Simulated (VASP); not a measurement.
# LiNbO3 (Cc) in VASP: a series of runs

Runs on LiNbO3. Level: LDA. Tasks: single point.

All numbers are computed with VASP 6.6.1; they aren't measurements. Logs are shortened: lines on timing, memory, paths and dates and some standing lists are left out, and cuts for length are marked.

## 1. The cell of the first run

The structure is monoclinic, space group Cc (No. 9). The conventional cell has a = 8.875 Å, b = 5.124 Å, c = 5.401 Å, α = 90.00°, β = 123.21°, γ = 90.00°. Within 2.3 Å of Li (site symmetry 1) lie 3 O at 1.75 to 2.10 Å. Nb (site symmetry 1) has 6 O at 1.78 to 2.16 Å within 2.4 Å. Within 3.3 Å of O (site symmetry 1) lie 2 Nb at 1.78 to 2.16 Å and 4 Li at 1.93 to 3.20 Å and 11 O at 2.45 to 3.14 Å. O (site symmetry 1) has 2 Nb at 1.82 to 2.01 Å and 4 Li at 2.10 to 3.03 Å and 10 O at 2.45 to 3.05 Å within 3.1 Å. O (site symmetry 1) has 1 Li at 1.75 Å and 2 Nb at 1.93 to 2.12 Å within 2.3 Å.

## 2. Single point, LDA (atoms displaced along a vibrational mode)

Input file INCAR:

```
SYSTEM = LiNbO3
PREC = Accurate ; ENCUT = 520
EDIFF = 1E-6 ; ISMEAR = 0
SIGMA = 0.05 ; LREAL = .FALSE.
LASPH = .TRUE. ; NELM = 100
ALGO = Normal ; ISIF = 2
LWAVE = .FALSE. ; LCHARG = .FALSE.
NBANDS = 45
```

Input file KPOINTS:

```
regular mesh
0
G
  6 6 6
  0 0 0
```

Input file POSCAR:

```
LiNbO3
1.0
    2.5620337041      1.4791908488      4.5184286557
   -2.5620337041      1.4791908488      4.5184286557
    0.0000000000     -2.9583816974      4.5184286558
Li Nb O
2 2 6
Direct
    0.2435319337      0.2435319337      0.2629361326
    0.7435319337      0.7435319337      0.7629361326
   -0.0040791906      0.0040027951      0.0000763955
    0.5040027951      0.4959208094      0.5000763955
    0.0997650060      0.3488966908      0.7670115345
    0.7414942327      0.1626365904      0.3630325612
    0.4117682752      0.7414942327      0.1139008764
    0.8488966908      0.5997650060      0.2670115345
    0.2414942327      0.9117682752      0.6139008764
    0.6626365904      0.2414942327      0.8630325612
```

Potentials or basis: VASP PAW LDA potentials, release 64 (Li_sv, Nb_sv, O).

The run is started by

```sh
cat potpaw_LDA.64/Li_sv/POTCAR potpaw_LDA.64/Nb_sv/POTCAR potpaw_LDA.64/O/POTCAR > POTCAR
mpirun -np 1 vasp_std > vasp.out
```

OUTCAR:

```text
SYSTEM = LiNbO3
   PREC = Accurate
   ENCUT = 520
   EDIFF = 1E-6
   ISMEAR = 0
   LREAL = .FALSE.
   LASPH = .TRUE.
   NELM = 100
   ISIF = 2

 ion  position               nearest neighbor table
   1  0.244  0.244  0.263-   9 1.75   8 1.93  10 2.10
   2  0.744  0.744  0.763-   7 1.75   5 1.93   6 2.10
   3  0.996  0.004  0.000-   5 1.78  10 1.82   9 1.93   6 2.01   7 2.12   8 2.16
   4  0.504  0.496  0.500-   8 1.78   6 1.82   7 1.93  10 2.01   9 2.12   5 2.16
   5  0.100  0.349  0.767-   3 1.78   2 1.93   4 2.16
   6  0.741  0.163  0.363-   4 1.82   3 2.01   2 2.10
   7  0.412  0.741  0.114-   2 1.75   4 1.93   3 2.12
   8  0.849  0.600  0.267-   4 1.78   1 1.93   3 2.16
   9  0.241  0.912  0.614-   1 1.75   3 1.93   4 2.12
  10  0.663  0.241  0.863-   3 1.82   4 2.01   1 2.10

  LATTYP: Found a trigonal (rhomboedric) cell.
 ALAT       =     5.4007610376
 COS(alpha) =     0.5499199643

  Lattice vectors:

 A1 = (   2.5620337041,   1.4791908488,   4.5184286557)
 A2 = (  -2.5620337041,   1.4791908488,   4.5184286557)
 A3 = (   0.0000000000,  -2.9583816974,   4.5184286558)

Analysis of symmetry for initial positions (statically):
=====================================================================
 Subroutine PRICEL returns:
 Original cell was already a primitive cell.

 Routine SETGRP: Setting up the symmetry group for a
 trigonal (rhombohedral) supercell.

 Subroutine GETGRP returns: Found  2 space group operations
 (whereof  1 operations were pure point group operations)
 out of a pool of 12 trial point group operations.

The static configuration has the point symmetry C_1 .
 The point group associated with its full space group is C_1h.

Analysis of symmetry for dynamics (positions and initial velocities):
=====================================================================
 Subroutine PRICEL returns:
 Original cell was already a primitive cell.

 Routine SETGRP: Setting up the symmetry group for a
 trigonal (rhombohedral) supercell.

 Subroutine GETGRP returns: Found  2 space group operations
 (whereof  1 operations were pure point group operations)
 out of a pool of 12 trial point group operations.

The dynamic configuration has the point symmetry C_1 .
 The point group associated with its full space group is C_1h.

 Subroutine INISYM returns: Found  2 space group operations
 (whereof  1 operations are pure point group operations),
 and found     1 'primitive' translations

----------------------------------------------------------------------------------------

                                     Primitive cell

  volume of cell :     102.7419

  direct lattice vectors                    reciprocal lattice vectors
     2.562033704  1.479190849  4.518428656     0.195157464  0.112674214  0.073771959
    -2.562033704  1.479190849  4.518428656    -0.195157464  0.112674214  0.073771959
     0.000000000 -2.958381697  4.518428656     0.000000000 -0.225348429  0.073771959

  length of vectors
     5.400761038  5.400761038  5.400761038     0.237116461  0.237116461  0.237116461

  position of ions in fractional coordinates (direct lattice)
     0.243531934  0.243531934  0.262936133
     0.743531934  0.743531934  0.762936133
     0.995920809  0.004002795  0.000076396
     0.504002795  0.495920809  0.500076396
     0.099765006  0.348896691  0.767011534
     0.741494233  0.162636590  0.363032561
     0.411768275  0.741494233  0.113900876
     0.848896691  0.599765006  0.267011534
     0.241494233  0.911768275  0.613900876
     0.662636590  0.241494233  0.863032561

  ion indices of the primitive-cell ions
   primitive index   ion index
                 1           1
                 2           2
                 3           3
                 4           4
                 5           5
                 6           6
                 7           7
                 8           8
                 9           9
                10          10

----------------------------------------------------------------------------------------

 KPOINTS: regular mesh

Automatic generation of k-mesh.
 Grid dimensions read from file:
 generate k-points for:    6    6    6

 Generating k-lattice:

  Cartesian coordinates                     Fractional coordinates (reciprocal lattice)
     0.032526244  0.018779036  0.012295326     0.166666667 -0.000000000  0.000000000
    -0.032526244  0.018779036  0.012295326    -0.000000000  0.166666667  0.000000000
     0.000000000 -0.037558071  0.012295326     0.000000000  0.000000000  0.166666667

  Length of vectors
     0.039519410  0.039519410  0.039519410

  Shift w.r.t. Gamma in fractional coordinates (k-lattice)
     0.000000000  0.000000000  0.000000000

 Subroutine IBZKPT returns following result:
 ===========================================

 Found     68 irreducible k-points:

 Following reciprocal coordinates:
            Coordinates               Weight
  0.000000  0.000000  0.000000      1.000000
  0.166667 -0.000000  0.000000      4.000000
  0.000000  0.000000  0.166667      2.000000
  0.333333 -0.000000  0.000000      4.000000
 -0.000000 -0.000000  0.333333      2.000000
  0.500000  0.000000  0.000000      2.000000
[... 16 lines left out ...]
  0.500000  0.333333 -0.000000      4.000000
  0.500000  0.000000 -0.333333      4.000000
 [... further k-points ...]
   k-points           NKPTS =     68   k-points in BZ     NKDIM =     68   number of bands    NBANDS=     45
   number of dos      NEDOS =    301   number of ions     NIONS =     10
   total plane-waves  NPLWV =  64000
   dimension x,y,z NGX =    40 NGY =   40 NGZ =   40
   dimension x,y,z NGXF=    80 NGYF=   80 NGZF=   80
   ions per type =               2   2   6
   NGX,Y,Z   is equivalent  to a cutoff of  12.31, 12.31, 12.31 a.u.
   NGXF,Y,Z  is equivalent  to a cutoff of  24.63, 24.63, 24.63 a.u.
 SYSTEM =  LiNbO3
   PREC   = accura    normal or accurate (medium, high low for compatibility)
   ISTART =      0    job   : 0-new  1-cont  2-samecut
   ICHARG =      2    charge: 1-file 2-atom 10-const
   ISPIN  =      1    spin polarized calculation?
   LNONCOLLINEAR =      F non collinear calculations
   LSORBIT =      F    spin-orbit coupling
   LASPH  =      T    aspherical Exc in radial PAW
   ENCUT  =  520.0 eV  38.22 Ry    6.18 a.u.  10.04 10.04 10.04*2*pi/ulx,y,z
   NELM   =    100;   NELMIN=  2; NELMDL= -5     # of ELM steps
   EDIFF  = 0.1E-05   stopping-criterion for ELM
   LREAL  =      F    real-space projection
[... 7 lines left out ...]
   TEBEG  =    0.0;   TEEND  =   0.0 temperature during run
   PSTRESS=    0.0 pullay stress
   NELECT =      68.0000    total number of electrons
   NUPDOWN=      -1.0000    fix difference up-down
   EMIN   =  10.00;   EMAX   =-10.00  energy-range for DOS
   EFERMI =   0.00;   METHOD = LEGACY
   ISMEAR =     0;   SIGMA  =   0.05  broadening in eV -4-tet -1-fermi 0-gaus
   EFERMI_NEDOS =   21; number of points for ismear=-14 and -15
   IALGO  =     38    algorithm
   IMIX   =      4    mixing-type and parameters
     AMIX     =   0.40;   BMIX     =  1.00
     AMIX_MAG =   1.60;   BMIX_MAG =  1.00
  volume/ion in A,a.u.               =      10.27        69.33
  Fermi-wavevector in a.u.,A,eV,Ry     =   1.426687  2.696047 27.693767  2.035434
  Thomas-Fermi vector in A             =   2.546937
   LORBIT       =      0    0 simple, 1 ext, 2 COOP (PROOUT), +10 PAW based schemes
   GGA     = CA    functional components
   LHFCALC =     F    Hartree Fock is set to
   AEXX    =    0.0000 exact exchange contribution
   IVDW    =     0    specifies the selected vdW correction
   LEPSILON=     F    determine dielectric tensor
   LRPA    =     F    only Hartree local field effects (RPA)
 non-spin polarized calculation
 Gauss-broadening in eV      SIGMA  =   0.05
  energy-cutoff  :      520.00
  volume of cell :      102.74
 maximum number of plane-waves:      2804
   NGX = 21   NGY = 21   NGZ = 21

 number of electron      67.9999991 magnetization

 Free energy of the ion-electron system (eV)
  ---------------------------------------------------
  ext. energy  EPLUGINS =         0.00000000
  ---------------------------------------------------
  free energy    TOTEN  =       -85.58060633 eV

  energy without entropy =      -85.58060633  energy(sigma->0) =      -85.58060633

 E-fermi :   4.2459     XC(G=0): -11.4647

 val. band max:        3.9168559807   @ k =   0.1667  -0.0000  -0.1667
 cond. band min:       6.7082666925   @ k =   0.5000   0.5000   0.0000
 fundamental gap:      2.7914107118
 Fermi energy:         4.2459080643

 k-point     1 :       0.0000    0.0000    0.0000
  band No.  band energies     occupation
      1     -49.9758      2.00000
      2     -49.9560      2.00000
      3     -37.7649      2.00000
      4     -37.7619      2.00000
      5     -26.6985      2.00000
      6     -26.5712      2.00000
[... 37 lines left out ...]
     44      14.5330      0.00000
     45      14.7440      0.00000

 k-point     2 :       0.1667   -0.0000    0.0000
  band No.  band energies     occupation
      1     -49.9745      2.00000
      2     -49.9573      2.00000
      3     -37.7647      2.00000
      4     -37.7621      2.00000
      5     -26.6869      2.00000
      6     -26.5699      2.00000
[... 37 lines left out ...]
     44      14.4185      0.00000
     45      14.6667      0.00000

 k-point     3 :       0.0000    0.0000    0.1667
  band No.  band energies     occupation
      1     -49.9745      2.00000
      2     -49.9574      2.00000
      3     -37.7647      2.00000
      4     -37.7621      2.00000
      5     -26.6870      2.00000
      6     -26.5698      2.00000
[... 37 lines left out ...]
     44      14.3436      0.00000
     45      14.6329      0.00000

 k-point     4 :       0.3333   -0.0000    0.0000
  band No.  band energies     occupation
      1     -49.9710      2.00000
      2     -49.9608      2.00000
      3     -37.7642      2.00000
      4     -37.7626      2.00000
      5     -26.6554      2.00000
      6     -26.5787      2.00000
[... 901 lines left out ...]
     44      13.4474      0.00000
     45      14.1900      0.00000

 k-point    23 :       0.5000    0.3333   -0.0000
  band No.  band energies     occupation
      1     -49.9688      2.00000
      2     -49.9629      2.00000
      3     -37.7639      2.00000
      4     -37.7629      2.00000
      5     -26.7132      2.00000
      6     -26.5489      2.00000
[... 37 lines left out ...]
     44      13.7632      0.00000
     45      14.0976      0.00000

 k-point    24 :       0.5000    0.0000   -0.3333
  band No.  band energies     occupation
      1     -49.9688      2.00000
      2     -49.9629      2.00000
      3     -37.7639      2.00000
      4     -37.7629      2.00000
      5     -26.7016      2.00000
      6     -26.5663      2.00000
[... 37 lines left out ...]
     44      13.7285      0.00000
     45      14.0895      0.00000

 [... further k-points ...]
[... 5 lines left out ...]
  --------------------------------------------------------------------------------------
  -------------------------------------------------------------------------------------
  Total        6.3853846      6.7276297      7.4143790      0.0000000      3.0619004      0.0000000
  in kB       99.5749078    104.9119428    115.6212431      0.0000000     47.7478598      0.0000000
  external PRESSURE =     106.7026979 kB  Pullay stress =       0.0000000 kB

 VOLUME and BASIS-vectors are now :
 -----------------------------------------------------------------------------
  energy-cutoff  :      520.00
  volume of cell :      102.74
      direct lattice vectors                 reciprocal lattice vectors
     2.562033704  1.479190849  4.518428656     0.195157464  0.112674214  0.073771959
    -2.562033704  1.479190849  4.518428656    -0.195157464  0.112674214  0.073771959
     0.000000000 -2.958381697  4.518428656     0.000000000 -0.225348429  0.073771959

 POSITION                                       TOTAL-FORCE (eV/Angst)
 -----------------------------------------------------------------------------------
      0.00000     -0.05741      3.38882        -0.152847      0.575214     -0.026938
      0.00000     -0.05741     10.16646         0.152847      0.575214     -0.026938
      2.54133      1.47885      4.51843         2.720789     -1.116643     -0.190689
      0.02071     -0.00034      6.77764        -2.720789     -1.116643     -0.190689
     -0.63828     -1.60546      5.49293        -0.869154      2.944149      3.313378
      1.48305      0.26339      5.72559         2.582089     -1.258282     -1.947495
     -0.84477      1.36893      5.72559        -1.995301     -1.144437     -1.148256
      0.63828      1.35293      7.75215         0.869154      2.944149      3.313378
     -1.71726     -0.11026      7.98480         1.995301     -1.144437     -1.148256
      1.07898     -1.21580      7.98480        -2.582089     -1.258282     -1.947495
 -----------------------------------------------------------------------------------
    total drift:                                0.000000     -0.000903      0.001206

  FREE ENERGIE OF THE ION-ELECTRON SYSTEM (eV)
  ---------------------------------------------------
  free  energy   TOTEN  =       -85.5806063269 eV

  energy  without entropy=      -85.5806063269  energy(sigma->0) =      -85.58060633
```

Run time: 12 min. Hardware: 1 thread of Intel Xeon 8259CL, shared host; peak memory 0.37 GiB.

What came out:

```yaml
Free_energy: -85.5806 eV
Largest_force: 4.517 eV/Å
Band_gap_on_the_k_mesh: 2.79 eV (least direct gap 2.95 eV)
```

Forces on the atoms (eV/Å):
```
Li  -0.153  0.575 -0.027
Li   0.153  0.575 -0.027
Nb   2.721 -1.117 -0.191
Nb  -2.721 -1.117 -0.191
O   -0.869  2.944  3.313
O    2.582 -1.258 -1.947
O   -1.995 -1.144 -1.148
O    0.869  2.944  3.313
O    1.995 -1.144 -1.148
O   -2.582 -1.258 -1.947
```

Levels at points of the mesh, in eV from the valence-band top:
| k point | band 31 | band 32 | band 33 | band 34 | band 35 | band 36 | band 37 | band 38 |
| --- | --- | --- | --- | --- | --- | --- | --- | --- |
| (0.00, 0.00, 0.00) | -0.26 | -0.23 | -0.22 | -0.12 | 2.83 | 2.91 | 3.11 | 4.88 |
| (0.50, 0.00, 0.00) | -0.59 | -0.53 | -0.24 | -0.05 | 3.81 | 4.13 | 4.37 | 4.59 |
| (0.00, 0.00, 0.50) | -0.49 | -0.49 | -0.16 | -0.16 | 4.00 | 4.00 | 4.49 | 4.49 |
| (0.50, 0.50, 0.00) | -0.99 | -0.37 | -0.31 | -0.26 | 2.79 | 3.71 | 4.24 | 4.54 |
| (0.50, 0.00, 0.50) | -0.71 | -0.53 | -0.34 | -0.29 | 2.90 | 3.78 | 4.12 | 4.55 |
| (0.50, 0.50, 0.50) | -0.58 | -0.58 | -0.16 | -0.16 | 4.13 | 4.13 | 4.56 | 4.56 |

Caveat: the cell differs from its parent crystal (atoms displaced along a vibrational mode); the cutoff is under 1.25 times the usual one of these potentials, so pressure, stress and relaxed cells hold a basis-set (Pulay) error; forces of over 1 eV/Å act on the atoms, so gaps and moduli don't describe the material at rest. A k mesh can miss the band edges.

(Continued in part 2 of 2.)
